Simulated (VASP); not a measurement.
# SrFe2As2 (I4/mmm) in VASP: single point with r2SCAN

Aim: the single point of SrFe2As2 with r2SCAN.

Everything below comes from runs of VASP 6.6.1. Logs are shortened: lines on timing, memory, paths and dates and some standing lists are left out, and cuts for length are marked.

## 1. The cell of the first run

Symmetry: I4/mmm, No. 139, tetragonal system. Conventional cell: a = 3.892 Å, b = 3.892 Å, c = 12.919 Å, α = 90.00°, β = 90.00°, γ = 90.00°. Within 4.3 Å of Sr (site symmetry 4/mmm) lie 8 As at 3.24 Å and 8 Fe at 3.77 Å and 4 Sr at 3.89 Å. Fe (site symmetry -4m2) has 4 As at 2.47 Å and 4 Fe at 2.75 Å within 3.3 Å. Within 3.5 Å of As (site symmetry 4mm) lie 4 Fe at 2.47 Å and 4 Sr at 3.24 Å and 1 As at 3.43 Å.

## 2. Single point, r2SCAN, collinear spin, ferromagnetic start

The input, POSCAR:

```
SrFe2As2
1.0
   -1.9461395517      1.9461395517      6.4595672903
    1.9461395517     -1.9461395517      6.4595672903
    1.9461395517      1.9461395517     -6.4595672903
Sr Fe As
1 2 2
Direct
    0.0000000000      0.0000000000      0.0000000000
    0.2500000000      0.7500000000      0.5000000000
    0.7500000000      0.2500000000      0.5000000000
    0.3671739349      0.3671739349      0.0000000000
    0.6328260651      0.6328260651      0.0000000000
```

The input, INCAR.step1:

```
SYSTEM = SrFe2As2
ALGO = Normal
EDIFF = 1E-5
ENCUT = 660
GGA = PE
GGA_COMPAT = .FALSE.
ISMEAR = 0
ISPIN = 2
KPAR = 4
LASPH = .TRUE.
LCHARG = .FALSE.
LMAXMIX = 4
LREAL = .FALSE.
LWAVE = .TRUE.
MAGMOM = 0 3.29 3.29 0 0
NBANDS = 30
NELM = 200
PREC = Accurate
SIGMA = 0.1
```

The input, INCAR.step2:

```
SYSTEM = SrFe2As2
ALGO = Normal
EDIFF = 1E-6
ENCUT = 660
GGA_COMPAT = .FALSE.
ISIF = 2
ISMEAR = 0
ISPIN = 2
ISTART = 1
KPAR = 4
LASPH = .TRUE.
LCHARG = .FALSE.
LMAXMIX = 4
LMIXTAU = .TRUE.
LORBIT = 11
LREAL = .FALSE.
LWAVE = .FALSE.
MAGMOM = 0 3.29 3.29 0 0
METAGGA = R2SCAN
NBANDS = 30
NELM = 200
PREC = Accurate
SIGMA = 0.1
```

The input, KPOINTS:

```
k-points
0
G
  12 12 12
  0 0 0
```

Potentials or basis: VASP PAW PBE potentials, release 64 (Sr_sv, Fe, As).

The run is started by

```bash
cat potpaw_PBE.64/Sr_sv/POTCAR potpaw_PBE.64/Fe/POTCAR potpaw_PBE.64/As/POTCAR > POTCAR
cp INCAR.step1 INCAR
mpirun -np 4 vasp_std > vasp.out
cp INCAR.step2 INCAR
mpirun -np 4 vasp_std > vasp.out
```

OUTCAR:

```text
SYSTEM = SrFe2As2
   EDIFF = 1E-6
   ENCUT = 660
   ISIF = 2
   ISMEAR = 0
   ISPIN = 2
   ISTART = 1
   LASPH = .TRUE.
   LORBIT = 11
   LREAL = .FALSE.
   METAGGA = R2SCAN
   NELM = 200
   PREC = Accurate

 ion  position               nearest neighbor table
   1  0.000  0.000  0.000-   5 3.24   5 3.24   5 3.24   4 3.24   5 3.24   4 3.24   4 3.24   4 3.24
                             2 3.77   3 3.77   3 3.77   2 3.77   3 3.77   2 3.77   2 3.77   3 3.77
   2  0.250  0.750  0.500-   4 2.47   5 2.47   4 2.47   5 2.47   3 2.75   3 2.75   3 2.75   3 2.75
                             1 3.77   1 3.77   1 3.77   1 3.77
   3  0.750  0.250  0.500-   4 2.47   5 2.47   4 2.47   5 2.47   2 2.75   2 2.75   2 2.75   2 2.75
                             1 3.77   1 3.77   1 3.77   1 3.77
   4  0.367  0.367  0.000-   2 2.47   3 2.47   2 2.47   3 2.47   1 3.24   1 3.24   1 3.24   1 3.24

   5  0.633  0.633  0.000-   2 2.47   3 2.47   2 2.47   3 2.47   1 3.24   1 3.24   1 3.24   1 3.24

  LATTYP: Found a body centered tetragonal cell.
 ALAT       =     3.8922791034
 C/A-ratio  =     3.3191696272

  Lattice vectors:

 A1 = (  -1.9461395517,   1.9461395517,   6.4595672903)
 A2 = (   1.9461395517,  -1.9461395517,   6.4595672903)
 A3 = (   1.9461395517,   1.9461395517,  -6.4595672903)

Analysis of symmetry for initial positions (statically):
=====================================================================
 Subroutine PRICEL returns:
 Original cell was already a primitive cell.

 Routine SETGRP: Setting up the symmetry group for a
 body centered tetragonal supercell.

 Subroutine GETGRP returns: Found 16 space group operations
 (whereof 16 operations were pure point group operations)
 out of a pool of 16 trial point group operations.

The static configuration has the point symmetry D_4h.

Analysis of symmetry for dynamics (positions and initial velocities):
=====================================================================
 Subroutine PRICEL returns:
 Original cell was already a primitive cell.

 Routine SETGRP: Setting up the symmetry group for a
 body centered tetragonal supercell.

 Subroutine GETGRP returns: Found 16 space group operations
 (whereof 16 operations were pure point group operations)
 out of a pool of 16 trial point group operations.

The dynamic configuration has the point symmetry D_4h.

Analysis of structural, dynamic, and magnetic symmetry:
=====================================================================
 Subroutine PRICEL returns:
 Original cell was already a primitive cell.

 Routine SETGRP: Setting up the symmetry group for a
 body centered tetragonal supercell.

 Subroutine GETGRP returns: Found 16 space group operations
 (whereof 16 operations were pure point group operations)
 out of a pool of 16 trial point group operations.

The overall configuration has the point symmetry D_4h.

 Subroutine INISYM returns: Found 16 space group operations
 (whereof 16 operations are pure point group operations),
 and found     1 'primitive' translations

----------------------------------------------------------------------------------------

                                     Primitive cell

  volume of cell :      97.8614

  direct lattice vectors                    reciprocal lattice vectors
    -1.946139552  1.946139552  6.459567290     0.000000000  0.256918883  0.077404566
     1.946139552 -1.946139552  6.459567290     0.256918883  0.000000000  0.077404566
     1.946139552  1.946139552 -6.459567290     0.256918883  0.256918883  0.000000000

  length of vectors
     7.021461948  7.021461948  7.021461948     0.268325883  0.268325883  0.363338169

  position of ions in fractional coordinates (direct lattice)
     0.000000000  0.000000000  0.000000000
     0.250000000  0.750000000  0.500000000
     0.750000000  0.250000000  0.500000000
     0.367173935  0.367173935  0.000000000
     0.632826065  0.632826065  0.000000000

  ion indices of the primitive-cell ions
   primitive index   ion index
                 1           1
                 2           2
                 3           3
                 4           4
                 5           5

----------------------------------------------------------------------------------------

 KPOINTS: k-points

Automatic generation of k-mesh.
 Grid dimensions read from file:
 generate k-points for:   12   12   12

 Generating k-lattice:

  Cartesian coordinates                     Fractional coordinates (reciprocal lattice)
     0.000000000  0.021409907  0.006450380     0.083333333  0.000000000  0.000000000
     0.021409907  0.000000000  0.006450380     0.000000000  0.083333333  0.000000000
     0.021409907  0.021409907  0.000000000     0.000000000  0.000000000  0.083333333

  Length of vectors
     0.022360490  0.022360490  0.030278181

  Shift w.r.t. Gamma in fractional coordinates (k-lattice)
     0.000000000  0.000000000  0.000000000

 Subroutine IBZKPT returns following result:
 ===========================================

 Found    163 irreducible k-points:

 Following reciprocal coordinates:
            Coordinates               Weight
  0.000000  0.000000  0.000000      1.000000
  0.083333  0.000000  0.000000      8.000000
  0.166667  0.000000  0.000000      8.000000
  0.250000  0.000000 -0.000000      8.000000
  0.333333  0.000000  0.000000      8.000000
  0.416667 -0.000000  0.000000      8.000000
[... 16 lines left out ...]
  0.500000  0.166667  0.000000     16.000000
 -0.416667  0.166667 -0.000000     16.000000
 [... further k-points ...]
   k-points           NKPTS =    163   k-points in BZ     NKDIM =    163   number of bands    NBANDS=     30
   number of dos      NEDOS =    301   number of ions     NIONS =      5
   total plane-waves  NPLWV = 216000
   dimension x,y,z NGX =    60 NGY =   60 NGZ =   60
   dimension x,y,z NGXF=   120 NGYF=  120 NGZF=  120
   ions per type =               1   2   2
   NGX,Y,Z   is equivalent  to a cutoff of  14.21, 14.21, 14.21 a.u.
   NGXF,Y,Z  is equivalent  to a cutoff of  28.41, 28.41, 28.41 a.u.
 SYSTEM =  SrFe2As2
   PREC   = accura    normal or accurate (medium, high low for compatibility)
   ISTART =      1    job   : 0-new  1-cont  2-samecut
   ICHARG =      0    charge: 1-file 2-atom 10-const
   ISPIN  =      2    spin polarized calculation?
   LNONCOLLINEAR =      F non collinear calculations
   LSORBIT =      F    spin-orbit coupling
   LASPH  =      T    aspherical Exc in radial PAW
   ENCUT  =  660.0 eV  48.51 Ry    6.96 a.u.  14.71 14.71 14.71*2*pi/ulx,y,z
   NELM   =    200;   NELMIN=  2; NELMDL=  0     # of ELM steps
   EDIFF  = 0.1E-05   stopping-criterion for ELM
   LREAL  =      F    real-space projection
   EDIFFG = 0.1E-04   stopping-criterion for IOM
   NSW    =      0    number of steps for IOM
   IBRION =     -1    ionic relax: 0-MD 1-quasi-New 2-CG
   NFREE  =      0    steps in history (QN), initial steepest desc. (CG)
   ISIF   =      2    stress and relaxation
   ISYM   =      2    0-nonsym 1-usesym 2-fastsym
   POTIM  = 0.5000    time-step for ionic-motion
   TEBEG  =    0.0;   TEEND  =   0.0 temperature during run
   PSTRESS=    0.0 pullay stress
   NELECT =      36.0000    total number of electrons
   NUPDOWN=      -1.0000    fix difference up-down
   EMIN   =  10.00;   EMAX   =-10.00  energy-range for DOS
   EFERMI =   0.00;   METHOD = LEGACY
   ISMEAR =     0;   SIGMA  =   0.10  broadening in eV -4-tet -1-fermi 0-gaus
   EFERMI_NEDOS =   21; number of points for ismear=-14 and -15
   IALGO  =     38    algorithm
   IMIX   =      4    mixing-type and parameters
     AMIX     =   0.40;   BMIX     =  1.00
     AMIX_MAG =   1.60;   BMIX_MAG =  1.00
  volume/ion in A,a.u.               =      19.57       132.08
  Fermi-wavevector in a.u.,A,eV,Ry     =   1.173019  2.216685 18.721271  1.375975
  Thomas-Fermi vector in A             =   2.309439
   LORBIT       =     11    0 simple, 1 ext, 2 COOP (PROOUT), +10 PAW based schemes
   METAGGA = R2SCAN    functional components
   LHFCALC =     F    Hartree Fock is set to
   AEXX    =    0.0000 exact exchange contribution
   IVDW    =     0    specifies the selected vdW correction
   LEPSILON=     F    determine dielectric tensor
   LRPA    =     F    only Hartree local field effects (RPA)
 spin polarized calculation
 Gauss-broadening in eV      SIGMA  =   0.10
  energy-cutoff  :      660.00
  volume of cell :       97.86
 maximum number of plane-waves:      3812
   NGX = 29   NGY = 29   NGZ = 29

 number of electron      35.9999997 magnetization       6.1024654

 Free energy of the ion-electron system (eV)
  ---------------------------------------------------
  ext. energy  EPLUGINS =         0.00000000
  ---------------------------------------------------
  free energy    TOTEN  =       -76.04264272 eV

  energy without entropy =      -76.03049583  energy(sigma->0) =      -76.03656927

 E-fermi :   4.7880     XC(G=0): -11.0262

 val. band max:        4.7866871019   @ k =  -0.2500   0.1667   0.0000
 cond. band min:       4.7918436203   @ k =  -0.2500   0.3333   0.2500
 fundamental gap:      0.0051565184
 Fermi energy:         4.7880466259

 spin component 1

 k-point     1 :       0.0000    0.0000    0.0000
  band No.  band energies     occupation
      1     -32.0811      1.00000
      2     -13.5279      1.00000
      3     -13.4324      1.00000
      4     -13.4324      1.00000
      5      -7.9838      1.00000
      6      -6.4128      1.00000
[... 22 lines left out ...]
     29      10.3990      0.00000
     30      10.4271      0.00000

 k-point     2 :       0.0833    0.0000    0.0000
  band No.  band energies     occupation
      1     -32.0799      1.00000
      2     -13.5232      1.00000
      3     -13.4569      1.00000
      4     -13.4301      1.00000
      5      -7.9241      1.00000
      6      -6.4182      1.00000
[... 718 lines left out ...]
 k-point    24 :      -0.4167    0.1667   -0.0000
  band No.  band energies     occupation
      1     -32.0598      1.00000
      2     -13.7325      1.00000
      3     -13.4737      1.00000
      4     -13.4481      1.00000
      5      -6.8839      1.00000
      6      -6.4369      1.00000
[... 22 lines left out ...]
     29      11.0848      0.00000
     30      11.8620      0.00000

 [... further k-points ...]

 spin component 2

 k-point     1 :       0.0000    0.0000    0.0000
  band No.  band energies     occupation
      1     -32.0583      1.00000
      2     -13.5242      1.00000
      3     -13.3953      1.00000
      4     -13.3953      1.00000
      5      -8.0036      1.00000
      6      -6.3500      1.00000
[... 22 lines left out ...]
     29      10.5734      0.00000
     30      10.7621      0.00000

 k-point     2 :       0.0833    0.0000    0.0000
  band No.  band energies     occupation
      1     -32.0571      1.00000
      2     -13.5197      1.00000
      3     -13.4190      1.00000
      4     -13.3931      1.00000
      5      -7.9437      1.00000
      6      -6.3563      1.00000
[... 718 lines left out ...]
 k-point    24 :      -0.4167    0.1667   -0.0000
  band No.  band energies     occupation
      1     -32.0377      1.00000
      2     -13.6857      1.00000
      3     -13.4468      1.00000
      4     -13.4354      1.00000
      5      -6.8753      1.00000
      6      -6.4024      1.00000
[... 22 lines left out ...]
     29      11.7221      0.00000
     30      12.4490      0.00000

 [... further k-points ...]

------------------------ aborting loop because EDIFF is reached ----------------------------------------

  FORCE on cell =-STRESS in cart. coord.  units (eV):
  Direction    XX          YY          ZZ          XY          YZ          ZX
  --------------------------------------------------------------------------------------
  -------------------------------------------------------------------------------------
  Total        0.0204830      0.0204830     -0.1329640      0.0000000     -0.0000000      0.0000000
  in kB        0.3353460      0.3353460     -2.1768747      0.0000000     -0.0000000      0.0000000
  external PRESSURE =      -0.5020609 kB  Pullay stress =       0.0000000 kB

 VOLUME and BASIS-vectors are now :
 -----------------------------------------------------------------------------
  energy-cutoff  :      660.00
  volume of cell :       97.86
      direct lattice vectors                 reciprocal lattice vectors
    -1.946139552  1.946139552  6.459567290     0.000000000  0.256918883  0.077404566
     1.946139552 -1.946139552  6.459567290     0.256918883  0.000000000  0.077404566
     1.946139552  1.946139552 -6.459567290     0.256918883  0.256918883  0.000000000

 POSITION                                       TOTAL-FORCE (eV/Angst)
 -----------------------------------------------------------------------------------
      0.00000      0.00000      0.00000         0.000000      0.000000      0.000000
      1.94614      0.00000      3.22978         0.000000      0.000000      0.000000
      0.00000      1.94614      3.22978         0.000000      0.000000     -0.000000
      0.00000      0.00000      4.74357         0.000000      0.000000     -0.038584
      0.00000      0.00000      8.17557        -0.000000     -0.000000      0.038584
 -----------------------------------------------------------------------------------
    total drift:                               -0.000000     -0.000000      0.000000

  FREE ENERGIE OF THE ION-ELECTRON SYSTEM (eV)
  ---------------------------------------------------
  free  energy   TOTEN  =       -76.0426427173 eV

  energy  without entropy=      -76.0304958296  energy(sigma->0) =      -76.03656927

 total charge

# of ion       s       p       d       tot
------------------------------------------
    1        2.008   5.868   0.221   8.097
    2        0.390   0.467   6.148   7.005
    3        0.390   0.467   6.148   7.005
    4        1.213   1.632   0.048   2.893
    5        1.213   1.632   0.048   2.893
--------------------------------------------------
tot          5.214  10.066  12.613  27.893

 magnetization (x)

# of ion       s       p       d       tot
------------------------------------------
    1        0.005   0.003   0.019   0.027
    2        0.032   0.022   2.935   2.990
    3        0.032   0.022   2.935   2.990
    4        0.012  -0.019   0.000  -0.006
    5        0.012  -0.019   0.000  -0.006
--------------------------------------------------
tot          0.094   0.011   5.890   5.995
```

Wall time 1.8 h (4 MPI ranks of Intel Xeon Platinum 8375C at 2.90GHz (Ice Lake), shared host); peak memory 1.6 GiB.

What came out:

```
Free energy                                           : -76.0426 eV
Pressure                                              : -0.1 GPa
Largest force                                         : 0.039 eV/Å
Net moment                                            : 6.10 μB per cell
Site moments                                          : Sr +0.03; Fe +2.99; As -0.01 μB
Valence electrons inside the program's atomic spheres : Sr 8.10; Fe 7.00; As 2.89
```

Forces on the atoms (eV/Å):
```
Sr   0.000  0.000  0.000
Fe   0.000  0.000  0.000
Fe   0.000  0.000  0.000
As   0.000  0.000 -0.039
As   0.000  0.000  0.039
```

Stress tensor (GPa, compression positive):
```
 0.03  0.00  0.00
 0.00  0.03  0.00
 0.00  0.00 -0.22
```

Caveat: the PAW data sets were made with another functional, which shifts forces and pressure a little; the run started ferromagnetic, and an antiferromagnetic order may lie lower in energy.
